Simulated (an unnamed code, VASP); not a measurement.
# V3P2O8 (P1): VASP beside the unnamed code, part 2 of 3

Wanted: the spread between two codes on one cell, functional and k mesh. Of the first pair: The structure shown is the start of the unnamed-code relaxation below; VASP solves that cell, so the two are compared at the walk's first step.

VASP 6.6.1 and the unnamed code.

So far: The starting structure; the unnamed code: relaxation, PBEsol.

In doubt: warnings of the run leave room for a lower electronic state (step 2), so energies may not be the lowest and differences between runs may mislead.

### 3. VASP: single point, PBEsol, start cell, pair 1

Level of this step: PBEsol, spin-polarised from a ferromagnetic start; plane waves and PAW (V_sv, P, O) (VASP).

The same cell, functional, mesh and smearing now go to VASP, with its own data sets.

Lines of VASP's logs that name or quote its potential files are left out.

The input, INCAR:

```
SYSTEM = V3P2O8
PREC = Accurate
ENCUT = 520
EDIFF = 1E-06
NELM = 200
ISMEAR = -1
SIGMA = 0.01
LREAL = .FALSE.
ALGO = Normal
GGA = PS
NBANDS = 116
ISPIN = 2
MAGMOM = 2.16 2.16 2.16 2.2 2.2 2.16 0.01 0.01 0.01 0.01 0 0 0 0 -0 -0 -0 -0 0 0 0 0 -0 -0 -0 -0
LASPH = .TRUE.
LMAXMIX = 4
LORBIT = 11
LWAVE = .FALSE.
LCHARG = .FALSE.
ISIF = 2
GGA_COMPAT = .FALSE.
KPAR = 4
```

The input, POSCAR:

```
V3P2O8
1.0
    4.8076310000      0.0000000000      0.0000000000
   -0.0046750000      6.0115440000      0.0000000000
   -0.0132510000     -0.2671400000     10.3492050000
V P O
6 4 16
Direct
    0.0119175284      0.2466907532      0.2727944803
    0.9874589621      0.7526627378      0.7267843279
    0.5115758511      0.7547404634      0.2270401446
    0.5010970786      0.5014900211      0.4979536109
    0.9985368481      0.5026446472      0.0026293807
    0.4894509227      0.2424454500      0.7733753462
    0.9249092222      0.2492383699      0.5944502017
    0.5755754863      0.2484736278      0.0950069112
    0.4234216105      0.7488556064      0.9052872177
    0.0763011421      0.7528342301      0.4048929362
    0.8103558719      0.0533200789      0.6694392468
    0.6923252719      0.0539442339      0.1703456449
    0.3072943309      0.9428970419      0.8291983780
    0.1935455175      0.9478012442      0.3300474771
    0.6882979268      0.2558803378      0.9564719222
    0.8143068201      0.2565383098      0.4553916943
    0.1871227645      0.7444067484      0.5438156844
    0.3137604321      0.7452325883      0.0444055365
    0.2404736208      0.2710081919      0.6005939587
    0.2601659736      0.2676353245      0.1002041220
    0.7388868424      0.7302123357      0.8993695651
    0.7608329615      0.7342020142      0.3990443710
    0.7706706915      0.4558808954      0.6616907289
    0.7245966692      0.4570386191      0.1630634430
    0.2714967109      0.5394000417      0.8395825573
    0.2256235698      0.5445246698      0.3371228998
```

The input, KPOINTS:

```
Automatic mesh
0
Gamma
6 5 3
0 0 0
```

Potentials, in the order of the species: V_sv, P and O (PBE family, release 64).

Launch:

```console
$ mpirun -np 4 vasp_std
```

Numbers of over 12 decimals in the logs are rounded to 6 here.

The log of the run:

```text
[banner, memory and clock lines left out]
running    4 mpi-ranks, on    1 nodes
 distrk:  each k-point on    1 cores,    4 groups
 distr:  one band on    1 cores,    1 groups

 POSCAR found type information on POSCAR V P O
 POSCAR found :  3 types and      26 ions
|                                                                             |
|               ----> ADVICE to this user running VASP <----                  |
|                                                                             |
|     You have a (more or less) 'large supercell' and for larger cells it     |
|     might be more efficient to use real-space projection operators.         |
|     Therefore, try LREAL= Auto in the INCAR file.                           |
|     Mind: For very accurate calculation, you might also keep the            |
|     reciprocal projection scheme (i.e. LREAL=.FALSE.).                      |
|                                                                             |

|                                                                             |
|               ----> ADVICE to this user running VASP <----                  |
|                                                                             |
|     You enforced a specific xc type in the INCAR file but a different       |
|     [... a line on the potential file left out ...]
|     I HOPE YOU KNOW WHAT YOU ARE DOING!                                     |
|                                                                             |

 LDA part: xc-table for (Slater+PW92), standard interpolation
 POSCAR, INCAR and KPOINTS ok, starting setup
 FFT: planning ... GRIDC
 FFT: planning ... GRID_SOFT
 FFT: planning ... GRID
 WAVECAR not read
 entering main loop
       N       E                     dE             d eps       ncg     rms          rms(c)
DAV:   1     0.249645633678E+04    0.24965E+04   -0.10966E+05 22232   0.173E+03
DAV:   2     0.402514947497E+02   -0.24562E+04   -0.23572E+04 23340   0.512E+02
DAV:   3    -0.226492597398E+03   -0.26674E+03   -0.26307E+03 23852   0.175E+02
DAV:   4    -0.236855178541E+03   -0.10363E+02   -0.99202E+01 26500   0.313E+01
DAV:   5    -0.237360349109E+03   -0.50517E+00   -0.47031E+00 27120   0.555E+00    0.578E+01
DAV:   6    -0.215782850974E+03    0.21577E+02   -0.20113E+02 26164   0.456E+01    0.329E+01
DAV:   7    -0.215222993943E+03    0.55986E+00   -0.21831E+01 27336   0.209E+01    0.170E+01
DAV:   8    -0.215864963651E+03   -0.64197E+00   -0.28726E+00 26228   0.628E+00    0.784E+00
DAV:   9    -0.215864108747E+03    0.85490E-03   -0.75877E-01 26688   0.383E+00    0.270E+00
DAV:  10    -0.215890113159E+03   -0.26004E-01   -0.85215E-02 26756   0.116E+00    0.123E+00
DAV:  11    -0.215892277826E+03   -0.21647E-02   -0.19459E-02 26592   0.517E-01    0.568E-01
DAV:  12    -0.215893209059E+03   -0.93123E-03   -0.24516E-03 26304   0.256E-01    0.173E-01
DAV:  13    -0.215893453304E+03   -0.24424E-03   -0.17436E-03 27248   0.173E-01    0.661E-02
DAV:  14    -0.215893500085E+03   -0.46781E-04   -0.16627E-04 27328   0.571E-02    0.288E-02
DAV:  15    -0.215893522550E+03   -0.22466E-04   -0.10089E-04 24368   0.362E-02    0.146E-02
DAV:  16    -0.215893531097E+03   -0.85467E-05   -0.99575E-06 23096   0.136E-02    0.944E-03
DAV:  17    -0.215893535187E+03   -0.40900E-05   -0.52642E-06 20816   0.851E-03    0.495E-03
DAV:  18    -0.215893536985E+03   -0.17981E-05   -0.22578E-06 16760   0.563E-03    0.215E-03
DAV:  19    -0.215893537118E+03   -0.13225E-06   -0.52826E-07 13936   0.283E-03
   1 F= -.21589354E+03 E0= -.21589354E+03  d E =-.117365E-10  mag=    18.0000
```

OUTCAR, selected parts (step 3):

```text
ion  position               nearest neighbor table
   1  0.012  0.247  0.273-  14 2.10  16 2.12  26 2.15  20 2.16  12 2.18  24 2.21   8 2.79
   2  0.987  0.753  0.727-  11 2.10  17 2.12  21 2.16  23 2.16  13 2.17  25 2.22   9 2.79
   3  0.512  0.755  0.227-  12 2.09  18 2.11  22 2.15  24 2.15  14 2.18  26 2.20  10 2.79
   4  0.501  0.501  0.498-  16 2.15  17 2.15  26 2.15  22 2.15  23 2.16  19 2.17  10 2.73   7 2.74

  LATTYP: Found a triclinic cell.
 ALAT       =    11.8365764809
 B/A-ratio  =     0.5078787627
 C/A-ratio  =     0.4061673583
 COS(alpha) =     0.0007776702
 COS(beta)  =     0.0015144582
 COS(gamma) =     0.4853106143

 Subroutine GETGRP returns: Found  1 space group operations
 (whereof  1 operations were pure point group operations)

The static configuration has the point symmetry C_1 .

 Found     46 irreducible k-points:

   k-points           NKPTS =     46   k-points in BZ     NKDIM =     46   number of bands    NBANDS=    116

   dimension x,y,z NGX =    36 NGY =   48 NGZ =   80
   dimension x,y,z NGXF=    72 NGYF=   96 NGZF=  160

   ENCUT  =  520.0 eV  38.22 Ry    6.18 a.u.   8.94 11.18 19.25*2*pi/ulx,y,z

   NELECT =     194.0000    total number of electrons

 k-points in reciprocal lattice and weights: Automatic mesh
   0.00000000  0.00000000  0.00000000       0.011
   0.16666667 -0.00000000 -0.00000000       0.022
   0.33333333  0.00000000 -0.00000000       0.022
   0.50000000  0.00000000 -0.00000000       0.011
   0.00000000  0.20000000  0.00000000       0.022
   0.16666667  0.20000000  0.00000000       0.022
   0.33333333  0.20000000 -0.00000000       0.022
   0.50000000  0.20000000 -0.00000000       0.022
  -0.33333333  0.20000000  0.00000000       0.022
[...]
-0.33333333 -0.20000000  0.33333333       0.022
  -0.16666667 -0.20000000  0.33333333       0.022

 average (electrostatic) potential at core
       1 -72.8701       2 -72.8827       3 -72.8662       4 -72.9591       5 -72.9473
       6 -72.8730       7 -85.6422       8 -85.6494       9 -85.6484      10 -85.6551
      11 -70.7574      12 -70.7623      13 -70.7698      14 -70.7641      15 -70.7771
      16 -70.7822      17 -70.7807      18 -70.7966      19 -70.9027      20 -70.9250
      21 -70.9330      22 -70.9430      23 -71.2001      24 -71.2375      25 -71.1888
      26 -71.2390

 E-fermi :   7.2554

 spin component 1
 k-point     1 :       0.0000    0.0000    0.0000
  band No.  band energies     occupation
    ...
    102       6.7361      1.00000
    103       6.7444      1.00000
    104       6.7906      1.00000
    105       6.8922      1.00000
    106       7.0045      1.00000
    107       8.1745      0.00000
    108       8.1929      0.00000
    109       8.2064      0.00000
    110       8.2214      0.00000
    111       8.3233      0.00000
    ...

 k-point     2 :       0.1667   -0.0000   -0.0000
  band No.  band energies     occupation
    ...
    102       6.7471      1.00000
    103       6.7682      1.00000
    104       6.8152      1.00000
    105       6.9098      1.00000
    106       7.0111      1.00000
    107       8.1221      0.00000
    108       8.1414      0.00000
    109       8.2161      0.00000
    110       8.3299      0.00000
    111       8.4173      0.00000
    ...

[...]
103       6.9197      1.00000
    104       6.9256      1.00000
    105       6.9497      1.00000
    106       6.9538      1.00000
    107       8.1372      0.00000
    108       8.1515      0.00000
    109       8.3095      0.00000
    110       8.3167      0.00000
    111       8.3388      0.00000
    ...

 k-point     5 :       0.0000    0.2000    0.0000
  band No.  band energies     occupation
    ...
    102       6.7064      1.00000
    103       6.8072      1.00000
    104       6.8232      1.00000
    105       6.9421      1.00000
    106       7.0348      1.00000
    107       8.1102      0.00000
    108       8.1465      0.00000
    109       8.3348      0.00000
    110       8.3755      0.00000
    111       8.4252      0.00000
    ...

 k-point     6 :       0.1667    0.2000    0.0000
  band No.  band energies     occupation
    ...
    102       6.7372      1.00000
    103       6.8245      1.00000
    104       6.8382      1.00000
    105       6.9342      1.00000
    106       7.0387      1.00000
    107       8.0824      0.00000
    108       8.1208      0.00000
    109       8.2400      0.00000
    110       8.3213      0.00000
    111       8.4559      0.00000
    ...

 spin component 2
 k-point     1 :       0.0000    0.0000    0.0000
  band No.  band energies     occupation
    ...
     84       1.8066      1.00000
     85       2.0411      1.00000
     86       2.2954      1.00000
     87       2.3508      1.00000
     88       2.4901      1.00000
     89       8.0728      0.00000
     90       8.0984      0.00000
     91       8.6426      0.00000
     92       8.7405      0.00000
     93       8.8562      0.00000
    ...

 k-point     2 :       0.1667   -0.0000   -0.0000
  band No.  band energies     occupation
    ...
     84       1.8265      1.00000
     85       2.0701      1.00000
     86       2.2840      1.00000
     87       2.4331      1.00000
     88       2.5092      1.00000
     89       8.1629      0.00000
     90       8.1784      0.00000
     91       8.5307      0.00000
     92       8.7596      0.00000
     93       8.8608      0.00000
    ...

  Total        0.2223024      0.0149932      1.3410246      0.1049655     -0.0761220      0.1072082
  in kB        1.1907776      0.0803122      7.1832866      0.5622544     -0.4077526      0.5742676
  external PRESSURE =       2.8181254 kB  Pullay stress =       0.0000000 kB

  energy-cutoff  :      520.00
  volume of cell :      299.11
      direct lattice vectors                 reciprocal lattice vectors
     4.807631000  0.000000000  0.000000000     0.208002652  0.000161758  0.000270500
    -0.004675000  6.011544000  0.000000000     0.000000000  0.166346616  0.004293840
    -0.013251000 -0.267140000 10.349205000     0.000000000  0.000000000  0.096625779

 POSITION                                       TOTAL-FORCE (eV/Angst)
 -----------------------------------------------------------------------------------
      0.05253      1.41012      2.82321        -0.075999     -0.084819      0.107178
      4.73419      4.33051      7.52164         0.090632      0.026396     -0.080793
      2.45293      4.47650      2.34968        -0.068585      0.095579     -0.098645
      2.40015      2.88171      5.15342        -0.017536     -0.083859      0.199081
      4.79821      3.02097      0.02721         0.036192     -0.094169     -0.188147
      2.34172      1.25087      8.00382         0.055272      0.085377      0.019921
      4.43758      1.33951      6.15209         0.048479      0.063768      0.057959
      2.76473      1.46833      0.98325        -0.034998      0.039217      0.015953
      2.02016      4.25994      9.36900         0.006355     -0.078018     -0.079305
      0.35794      4.41753      4.19032        -0.021431     -0.033768     -0.013727
      3.88677      0.14170      6.92816        -0.257650     -0.641452      0.492790
      3.32593      0.27878      1.76294         0.240323     -0.654777      0.494071
      1.46196      5.44676      8.58154        -0.224958      0.649203     -0.491446
      0.92169      5.60958      3.41573         0.234020      0.636343     -0.484878
      3.29521      1.28272      9.89872         0.200087      0.167742     -0.698003
      3.90765      1.42054      4.71294        -0.236050      0.176090     -0.736254
      0.88893      4.32976      5.62806         0.230216     -0.173724      0.717006
      1.50437      4.46814      0.45956        -0.241361     -0.166220      0.757610
      1.14688      1.46873      6.21567         0.816139      0.120690      0.087039
      1.24820      1.58213      1.03703        -0.903030      0.176224      0.112196
      3.53696      4.14945      9.30776         0.898495     -0.150350     -0.089983
      3.64908      4.30709      4.12979        -0.908502     -0.180943     -0.100022
      3.69420      2.56378      6.84797        -0.403237      0.587540      0.223630
      3.47930      2.70395      1.68758         0.483347      0.590198      0.245960
      1.29161      3.01834      8.68901        -0.426938     -0.493151     -0.218055
      1.07770      3.18338      3.48895         0.480717     -0.579117     -0.251136
 -----------------------------------------------------------------------------------
    total drift:                                0.000533      0.001877      0.000484

  FREE ENERGIE OF THE ION-ELECTRON SYSTEM (eV)
  ---------------------------------------------------
  free  energy   TOTEN  =      -215.8935371175 eV

  energy  without entropy=     -215.8935371175  energy(sigma->0) =     -215.89353712

 total charge
# of ion       s       p       d       tot
------------------------------------------
    1        2.145   6.122   3.112  11.379
    2        2.144   6.120   3.107  11.372
    3        2.145   6.123   3.113  11.382
    4        2.154   6.126   3.140  11.419
    5        2.154   6.127   3.143  11.424
    6        2.143   6.120   3.107  11.370
    7        0.922   1.528   0.000   2.450
    8        0.922   1.531   0.000   2.453
    9        0.922   1.530   0.000   2.453
   10        0.922   1.531   0.000   2.453
   11        1.558   3.589   0.000   5.147
   12        1.558   3.591   0.000   5.149
   13        1.558   3.590   0.000   5.148
   14        1.558   3.589   0.000   5.148
   15        1.558   3.587   0.000   5.145
   16        1.558   3.589   0.000   5.147
   17        1.558   3.587   0.000   5.145
   18        1.558   3.590   0.000   5.148
   19        1.556   3.591   0.000   5.147
   20        1.556   3.594   0.000   5.150
   21        1.556   3.594   0.000   5.150
   22        1.556   3.596   0.000   5.152
   23        1.555   3.570   0.000   5.124
   24        1.555   3.573   0.000   5.127
   25        1.555   3.566   0.000   5.122
   26        1.555   3.572   0.000   5.127
--------------------------------------------------
tot         41.483 100.228  18.721 160.432

 magnetization (x)
# of ion       s       p       d       tot
------------------------------------------
    1        0.018   0.018   2.601   2.637
    2        0.018   0.018   2.602   2.638
    3        0.018   0.018   2.600   2.636
    4        0.025   0.016   2.606   2.646
    5        0.024   0.016   2.605   2.645
    6        0.018   0.018   2.604   2.641
    7        0.009   0.012   0.000   0.021
    8        0.009   0.012   0.000   0.021
    9        0.009   0.012   0.000   0.021
   10        0.009   0.012   0.000   0.021
   11       -0.002   0.000   0.000  -0.002
   12       -0.002   0.001   0.000  -0.001
   13       -0.002   0.001   0.000  -0.001
   14       -0.002   0.001   0.000  -0.001
   15       -0.002  -0.004   0.000  -0.006
   16       -0.002  -0.003   0.000  -0.005
   17       -0.002  -0.004   0.000  -0.006
   18       -0.002  -0.003   0.000  -0.005
   19       -0.002  -0.003   0.000  -0.004
   20       -0.002  -0.001   0.000  -0.003
   21       -0.002  -0.002   0.000  -0.004
   22       -0.002  -0.001   0.000  -0.003
   23       -0.002  -0.010   0.000  -0.012
   24       -0.002  -0.008   0.000  -0.010
   25       -0.002  -0.010   0.000  -0.012
   26       -0.002  -0.008   0.000  -0.010
--------------------------------------------------
tot          0.128   0.096  15.618  15.841

[... 4 further parts left out ...]
```

The magnetic state follows from one typed start and may not be the lowest.

### 4. Differences

Known differences besides the potentials themselves: VASP starts from the moments at which the unnamed code ended; the cutoff is 420 eV in the unnamed code and 520 eV in VASP; the unnamed code makes its cores anew for this functional, VASP keeps those of its PBE data sets. Total energies have different zeros and are not compared.

Forces on 10 of the 26 atoms, those with the largest forces and the largest differences (eV/Å; atoms numbered as in POSCAR):

```tsv
atom	unnamed code x, y, z	VASP x, y, z
P8	-0.016, 0.068, 0.016	-0.035, 0.039, 0.016
P9	-0.013, -0.108, -0.081	0.006, -0.078, -0.079
P10	-0.001, -0.062, -0.015	-0.021, -0.034, -0.014
O11	-0.268, -0.635, 0.495	-0.258, -0.641, 0.493
O12	0.251, -0.648, 0.497	0.240, -0.655, 0.494
O13	-0.235, 0.643, -0.494	-0.225, 0.649, -0.491
O19	0.824, 0.117, 0.089	0.816, 0.121, 0.087
O20	-0.915, 0.173, 0.114	-0.903, 0.176, 0.112
O21	0.910, -0.147, -0.092	0.898, -0.150, -0.090
O22	-0.922, -0.177, -0.102	-0.909, -0.181, -0.100
```

The forces differ by 11 meV/Å r.m.s., which is 3.1 % of the r.m.s. force of 0.376 eV/Å (both taken over all components). Moments aren't recorded for both runs of this pair, so they may hold unlike magnetic states.

### 5. The unnamed code: relaxation, PBEsol

This run makes the geometry at which the two programs are then compared. The cell compared in this pair holds 294.44 Å³, against 299.11 Å³ for the pair before.

The structure compared here is the end of the unnamed-code relaxation.

This is the run of step 2 again, met here at its other cell.

[end of part 2 of 3]

[Lines on the potential files, build, host, timing and source positions are cut from VASP's logs without a mark.]

[Logs are printed without paths, hosts, clocks, repeated set-up lines and the standing remarks that a program may print on its own settings, such as how far it seeks lower states.]

[Hosts, paths, dates, database ids (printed as entryN), source tags and the programs' standing remarks are cut or masked in the printed files.]

[VASP runs that did not converge can be left out without a line of their own.]
